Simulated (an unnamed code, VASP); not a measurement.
**AlN in two plane-wave programs**

Aim: how closely do two programs agree when they are given the same cell, functional and k mesh? The structure shown comes from an earlier run, which isn't shown and may have moved the atoms alone.

Main program and level: unnamed code; plane waves, with VASP 6.6.1 beside it; LDA.

## (1) Set-up

The structure is hexagonal, space group P6_3mc (No. 186). Conventional cell: a = 3.091 Å, b = 3.091 Å, c = 4.951 Å, α = 90.00°, β = 90.00°, γ = 120.00°. Nearest to Al lie 4 N at 1.88 to 1.89 Å. Nearest to N lie 4 Al at 1.88 to 1.89 Å. Farther neighbours and most contacts between anions are not listed.

## (2) the unnamed code: elastic constants, LDA

Unnamed-code runs on norm-conserving files, of PseudoDojo where its log says so.

Elastic constants are differences of stresses under small strains, so they test the stress and the mesh.

Input file input.yaml:

```yaml
crystal:
  lattice:
    - [3.0911089184, 0.0, 0.0]
    - [-1.5455544592, 2.6769788492, 0.0]
    - [0.0, 0.0, 4.9507642041]
  atoms:
    - { symbol: Al, position: [0.3333333333, 0.6666666667, -0.0008925297] }
    - { symbol: Al, position: [0.6666666667, 0.3333333333, 0.4991074703] }
    - { symbol: "N", position: [0.3333333333, 0.6666666667, 0.3808925297] }
    - { symbol: "N", position: [0.6666666667, 0.3333333333, 0.8808925297] }
kpoints:
  mp_grid: { grid: [9, 9, 4] }
hamiltonian:
  xc: lda
  pseudopotentials: { kind: nc, accuracy: standard }
scf:
  occupations: { method: fixed }
output:
  forces: true
  stress: true
  eigenvalues: true
basis:
  ecutwfc: 1387.781
elastic:
  mode: relaxed_ion
```

Started as:

```
dft run input.yaml --threads 8 --pin off --max-ram 16384MiB --backend cpu --events-out ev --progress --plain --runs-dir out
```

Numbers of over 12 decimals in the logs are rounded to 6 here.

Output:

```text
Engine: dft, x86_64-unknown-linux-gnu
Pseudopotentials: kind: nc
Pseudopotential: Al, nc, valence charge 3, recommended cutoff 598.650497 eV (normal), Al.nc.paw (PseudoDojo's, or run here from an input of PseudoDojo's; its table is named by hamiltonian.pseudopotentials.accuracy)
Pseudopotential: N, nc, valence charge 5, recommended cutoff 1142.878222 eV (normal), N.nc.paw (PseudoDojo's, or run here from an input of PseudoDojo's; its table is named by hamiltonian.pseudopotentials.accuracy)
Functional definition: SPW92
  exchange = slater_x
  correlation = pw_c
Crystal: 4 atoms, lattice volume = 40.967 Å³
Basis set: ecut = 1387.781 eV, 4771 PW (Γ)
Bands: 12, of which v1, the nominal top of the filled ones, is band 8 counted from 1 (7 counted from 0)
Symmetry: 12 space group operations
Space group: P63mc (ITA 186), of the structure as read, at distance tolerance 3.4e-5 Å
k-points: 36 of 324 (time reversal used)
Non-local potential: Al, projectors of the file, l = 0: 2, l = 1: 2, l = 2: 2
Non-local potential: N, projectors of the file, l = 0: 2, l = 1: 2
Initial density: superposition of atomic densities (chi_scale 0.1, normalization cell, long waves kept (reshape's long-wave potential 0.00 eV rms))
Initial wavefunctions: pseudopotential atomic-orbital guess
Functional: x = slater, c = lda
SCF iter   1: F=—  HF=-702.167474 eV  |F-HF|=—  |Δ(HF+E_count)|=         —  Δρ=1.48e-1  dr2=1.04e1  ethr=3.10e-3  ⟨swp⟩=5.1  Hψ=2481  notcnv=0  defer=71
preconditioner: auto → none  [insulator: Δε(μ)=5.850 eV  Ē_g=14.429 eV  n_scr=2 (ndim 8)  ℏωp=23.2 eV  f_vac=0.000  ε∞_Penn≈3.6]
SCF iter   2: F=—  HF=-699.415543 eV  |F-HF|=—  |Δ(HF+E_count)|=    2.75e0  Δρ=7.60e-2  dr2=1.41e0  ethr=3.10e-3  ⟨swp⟩=4.8  Hψ=1535  notcnv=0  defer=70
SCF iter   3: F=—  HF=-699.012763 eV  |F-HF|=—  |Δ(HF+E_count)|=   4.03e-1  Δρ=2.14e-2  dr2=9.45e-2  ethr=3.10e-3  ⟨swp⟩=2.4  Hψ=1042  notcnv=0  defer=70
SCF iter   4: F=—  HF=-698.990033 eV  |F-HF|=—  |Δ(HF+E_count)|=   2.27e-2  Δρ=1.36e-3  dr2=2.40e-4  ethr=5.91e-4  ⟨swp⟩=2.0  Hψ=508  notcnv=0  defer=72
SCF iter   5: F=—  HF=-698.989922 eV  |F-HF|=—  |Δ(HF+E_count)|=   1.12e-4  Δρ=1.63e-4  dr2=4.97e-6  ethr=1.50e-6  ⟨swp⟩=2.0  Hψ=731  notcnv=0  defer=72
SCF iter   6: F=—  HF=-698.989919 eV  |F-HF|=—  |Δ(HF+E_count)|=   2.39e-6  Δρ=1.49e-5  dr2=3.85e-8  ethr=3.10e-8  ⟨swp⟩=2.2  Hψ=639  notcnv=0  defer=35
SCF iter   7: F=—  HF=-698.989948 eV  |F-HF|=—  |Δ(HF+E_count)|=   2.87e-5  Δρ=1.51e-6  dr2=5.98e-10  ethr=2.40e-10  ⟨swp⟩=2.5  Hψ=709  notcnv=0  defer=2
SCF iter   8: F=—  HF=-698.989948 eV  |F-HF|=—  |Δ(HF+E_count)|=  1.76e-10  Δρ=2.36e-7  dr2=8.57e-12  ethr=3.74e-12  ⟨swp⟩=2.1  Hψ=705  notcnv=0  defer=2
SCF iter   9: F=—  HF=-698.989948 eV  |F-HF|=—  |Δ(HF+E_count)|=  1.93e-12  Δρ=3.48e-8  dr2=1.44e-13  ethr=5.36e-14 (applied; sched 1.00e-12)  ⟨swp⟩=2.6  Hψ=717  notcnv=0  defer=2
SCF iter  10: F=-698.989948 eV  HF=-698.989948 eV  |F-HF|=2.27e-13  |Δ(HF+E_count)|=  2.27e-13  Δρ=1.44e-9  dr2=2.59e-16  ethr=1.00e-12  ⟨swp⟩=6.4  Hψ=2494  notcnv=0
SCF 1 converged in 10 iterations: F = -698.989948 eV  dr2 = 2.59e-16
relax step   1: F+E_penalty+E_count = -698.98994795 eV  Δ(F+E_penalty+E_count) = +0.000e0 eV  max|allowed force component| = 1.671e-4 eV/Å  Δτ_max = 0.0000 Å  (10 SCF iters, accepted)
[...]
relax step   2: F+E_penalty+E_count = -698.98994795 eV  Δ(F+E_penalty+E_count) = -9.640e-10 eV  max|allowed force component| = 1.244e-4 eV/Å  Δτ_max = 0.0000 Å  (6 SCF iters, accepted)
[...]
relax step   1: F+E_penalty+E_count = -698.98967898 eV  Δ(F+E_penalty+E_count) = +0.000e0 eV  max|allowed force component| = 2.173e-2 eV/Å  Δτ_max = 0.0000 Å  (9 SCF iters, accepted)
[...]
relax step   2: F+E_penalty+E_count = -698.98970882 eV  Δ(F+E_penalty+E_count) = -2.984e-5 eV  max|allowed force component| = 9.642e-5 eV/Å  Δτ_max = 0.0007 Å  (8 SCF iters, accepted)
[...]
relax step   3: F+E_penalty+E_count = -698.98970882 eV  Δ(F+E_penalty+E_count) = -6.210e-10 eV  max|allowed force component| = 3.954e-6 eV/Å  Δτ_max = 0.0000 Å  (5 SCF iters, accepted)
iter 1 solved again at ethr=1.00e-12 eV; its pass at ethr=3.10e-3 eV (dr2=3.59e-12 eV) is discarded
SCF iter   1: F=—  HF=-698.989709 eV  |F-HF|=—  |Δ(HF+E_count)|=         —  Δρ=1.23e-8  dr2=6.31e-14  ethr=1.00e-12  ⟨swp⟩=2.1  Hψ=6850  notcnv=0
SCF iter   2: F=-698.989709 eV  HF=-698.989709 eV  |F-HF|=5.68e-13  |Δ(HF+E_count)|=  4.55e-13  Δρ=6.94e-9  dr2=1.76e-14  ethr=1.00e-12  ⟨swp⟩=5.0  Hψ=4298  notcnv=0
SCF 55 converged in 2 iterations: F = -698.989709 eV  dr2 = 1.76e-14
SCF converged after 9 iterations
Free energy (F): -698.989948 eV
Harris-Foulkes:  -698.989948 eV  (|F-HF|=5.68e-13)
Internal energy: -698.989948 eV  (E = F + TS)
E sigma→0 (E₀):  -698.989948 eV
Fermi energy:    7.032147 eV
--- Per-component energies (eV) ---
  E_band       = 28.510715
  E_kinetic    = 448.459015
  E_local      = -432.646747  (includes V_loc(G=0)·N_el)
  E_nonlocal   = -39.093639
  E_hartree    = 151.791410
  E_xc         = -231.829645
  E_vxc        = -251.790731  (∫ρ·V_xc dr)
  E_ewald      = -595.670342
  E_smearing   = -0.000000  (= −TS)
  E_closure    = 0.000000  (closes the sum)
  Σ components = -698.989948   (vs F -698.989948, Δ=0.00e0)
--- Forces (eV/Å), atoms counted from 1 ---
  atom   1  Al    -0.00000000    -0.00000000    -0.00000005
  atom   2  Al    -0.00000000     0.00000000    -0.00000005
  atom   3  N     -0.00000000     0.00000000     0.00000006
  atom   4  N      0.00000000    -0.00000000     0.00000006
  max |Σ_I F_I| component: 2.39e-8 eV/Å
--- Stress (GPa, compression-positive) ---
       -1.907678       0.000000       0.000000
        0.000000      -1.907678      -0.000000
        0.000000       0.000000      -1.907026
  P = ⅓ Tr σ = -1.9075 GPa (-19.075 kbar)
--- Band table (eV; the first three rows and the last of 36) ---
  k-point 0: bands = [... 4 lower, 6.1518, 6.8126, 6.8126, 7.0321, 11.4441, 13.7609, 17.6562, 18.1550]
  k-point 1: bands = [... 4 lower, 6.2438, 6.2438, 6.7110, 6.7110, 12.3695, 13.8945, 17.3147, 18.1264]
  k-point 2: bands = [... 4 lower, 6.4725, 6.4725, 6.4725, 6.4725, 13.6269, 13.6269, 17.3390, 17.3390]
  k-point 35: bands = [... 4 lower, 3.0560, 3.0560, 6.2211, 6.2211, 14.4048, 14.4048, 14.8704, 14.8704]
--- Elastic constants: 3 strain directions × 4 members + reference (group order 12) ---
  dense FFT box of the reference and of every strained cell: 40×40×64
  strains applied: 11, 33, 23; error gains: componentwise 1.00 (the most a stress slope's error grows in a printed constant), spectral 1.41 (1 for all six strains in a standard setting)
  reference relaxed by the batch: 3 steps; max|allowed force component| 1.67e-4 eV/Å at the deck's positions, 7.10e-8 at the last accepted step, 5.65e-8 by the solve of record
  largest displacement 6.5e-6 Å; the constants are those of the deck's cell at these positions:
  atoms:
    - { symbol: Al, position: [0.333333, 0.666667, -0.000891223] }
    - { symbol: Al, position: [0.666667, 0.333333, 0.499109] }
    - { symbol: N, position: [0.333333, 0.666667, 0.380891] }
    - { symbol: N, position: [0.666667, 0.333333, 0.880891] }
  C = ∂σ_k/∂η_j (tension-positive GPa; Voigt order 11 22 33 23 13 12):
       391.659    133.867    102.533      0.000      0.000     -0.000
       133.867    391.659    102.533      0.000      0.000      0.000
       102.534    102.534    368.400      0.000      0.000     -0.000
         0.000     -0.000      0.000    117.344      0.000      0.000
        -0.000     -0.000     -0.000      0.000    117.344      0.000
         0.000     -0.000      0.000      0.000      0.000    128.896
  reference stress σ⁰ (GPa):      1.908      1.908      1.907      0.000     -0.000     -0.000
  C* (energy form; C + prestress term) asymmetry max|C*_kj − C*_jk| = 5.153e-5 GPa — a small one proves nothing (zero by symmetry where the batch's group is 432, −43m or m−3m); a large one is finite-difference/SCF noise where every solve meets its electron count
  moduli (Voigt/Reuss/Hill, GPa): K = 203.29/202.51/202.90   G = 126.90/126.17/126.54   E = 314.28   ν = 0.242
  mechanically stable: yes (min eigenvalue of sym C = 117.34 GPa)
  strain η (Voigt 11):  stress-route row diagonal C_11 = 391.66 GPa, energy-path curvature d²(F+E_count+ΔE)/dδ²/Ω₀ = 391.65 GPa
    cells at ±δ against ±2δ: C11 391.66 and 391.68 GPa, apart by 0.00 % of the column's largest entry
         δ    σ_11 (GPa)             F (eV)   n_scf  n_hpsi   n_pw
    -4.000e-3       0.3262        -698.9910912       2    9245   4826   relax 5 steps, max|allowed force component| 1.38e-6 eV/Å
    -2.000e-3       1.1207        -698.9907220       2    9118   4842   relax 3 steps, max|allowed force component| 1.41e-6 eV/Å
     2.000e-3       2.6873        -698.9887720       2    9342   4858   relax 3 steps, max|allowed force component| 1.15e-5 eV/Å
     4.000e-3       3.4596        -698.9871994       2    9174   4862   relax 4 steps, max|allowed force component| 3.68e-5 eV/Å
  strain η (Voigt 33):  stress-route row diagonal C_33 = 368.40 GPa, energy-path curvature d²(F+E_count+ΔE)/dδ²/Ω₀ = 368.43 GPa
    cells at ±δ against ±2δ: C33 368.39 and 368.34 GPa, apart by 0.01 % of the column's largest entry
         δ    σ_33 (GPa)             F (eV)   n_scf  n_hpsi   n_pw
    -4.000e-3       0.4348        -698.9911446       2    4395   4842   relax 3 steps, max|allowed force component| 1.16e-5 eV/Å
    -2.000e-3       1.1706        -698.9907333       2    4388   4842   relax 2 steps, max|allowed force component| 2.35e-5 eV/Å
     2.000e-3       2.6441        -698.9887850       2    4478   4866   relax 3 steps, max|allowed force component| 2.54e-6 eV/Å
     4.000e-3       3.3815        -698.9872430       2    4391   4866   relax 3 steps, max|allowed force component| 7.95e-6 eV/Å
  strain η (Voigt 23):  stress-route row diagonal C_44 = 117.34 GPa, energy-path curvature d²(F+E_count+ΔE)/dδ²/Ω₀ = 116.39 GPa
    cells at ±δ against ±2δ: C44 117.34 and 117.34 GPa, apart by 0.00 % of the column's largest entry
         δ    σ_23 (GPa)             F (eV)   n_scf  n_hpsi   n_pw
    -4.000e-3      -0.4694        -698.9897088       2   11684   4846   relax 4 steps, max|allowed force component| 2.39e-5 eV/Å
    -2.000e-3      -0.2347        -698.9898880       2   11628   4844   relax 2 steps, max|allowed force component| 4.24e-5 eV/Å
     2.000e-3       0.2347        -698.9898880       2   11628   4844   relax 4 steps, max|allowed force component| 5.19e-6 eV/Å
     4.000e-3       0.4694        -698.9897088       2   11982   4846   relax 3 steps, max|allowed force component| 3.95e-6 eV/Å
```

The job ended after 27 s (8 threads of AMD EPYC 9B45 (Zen 5), shared host; peak memory 0.68 GiB).

In the SCF lines HF is the Harris–Foulkes energy and dr2 the Hartree energy of the density residual, in eV; the loop may stop once dr2 is under the threshold and the program's other checks hold. Hψ counts applications of the Hamiltonian.

(Continued in part 2 of 2.)

[Lines on the potential files, build, host, timing and source positions are cut from VASP's logs without a mark.]

[Logs are printed without paths, hosts, clocks, repeated set-up lines and the standing remarks that a program may print on its own settings, such as how far it seeks lower states.]

[Hosts, paths, dates, database ids (printed as entryN), source tags and the programs' standing remarks are cut or masked in the printed files.]

[VASP runs that did not converge can be left out without a line of their own.]
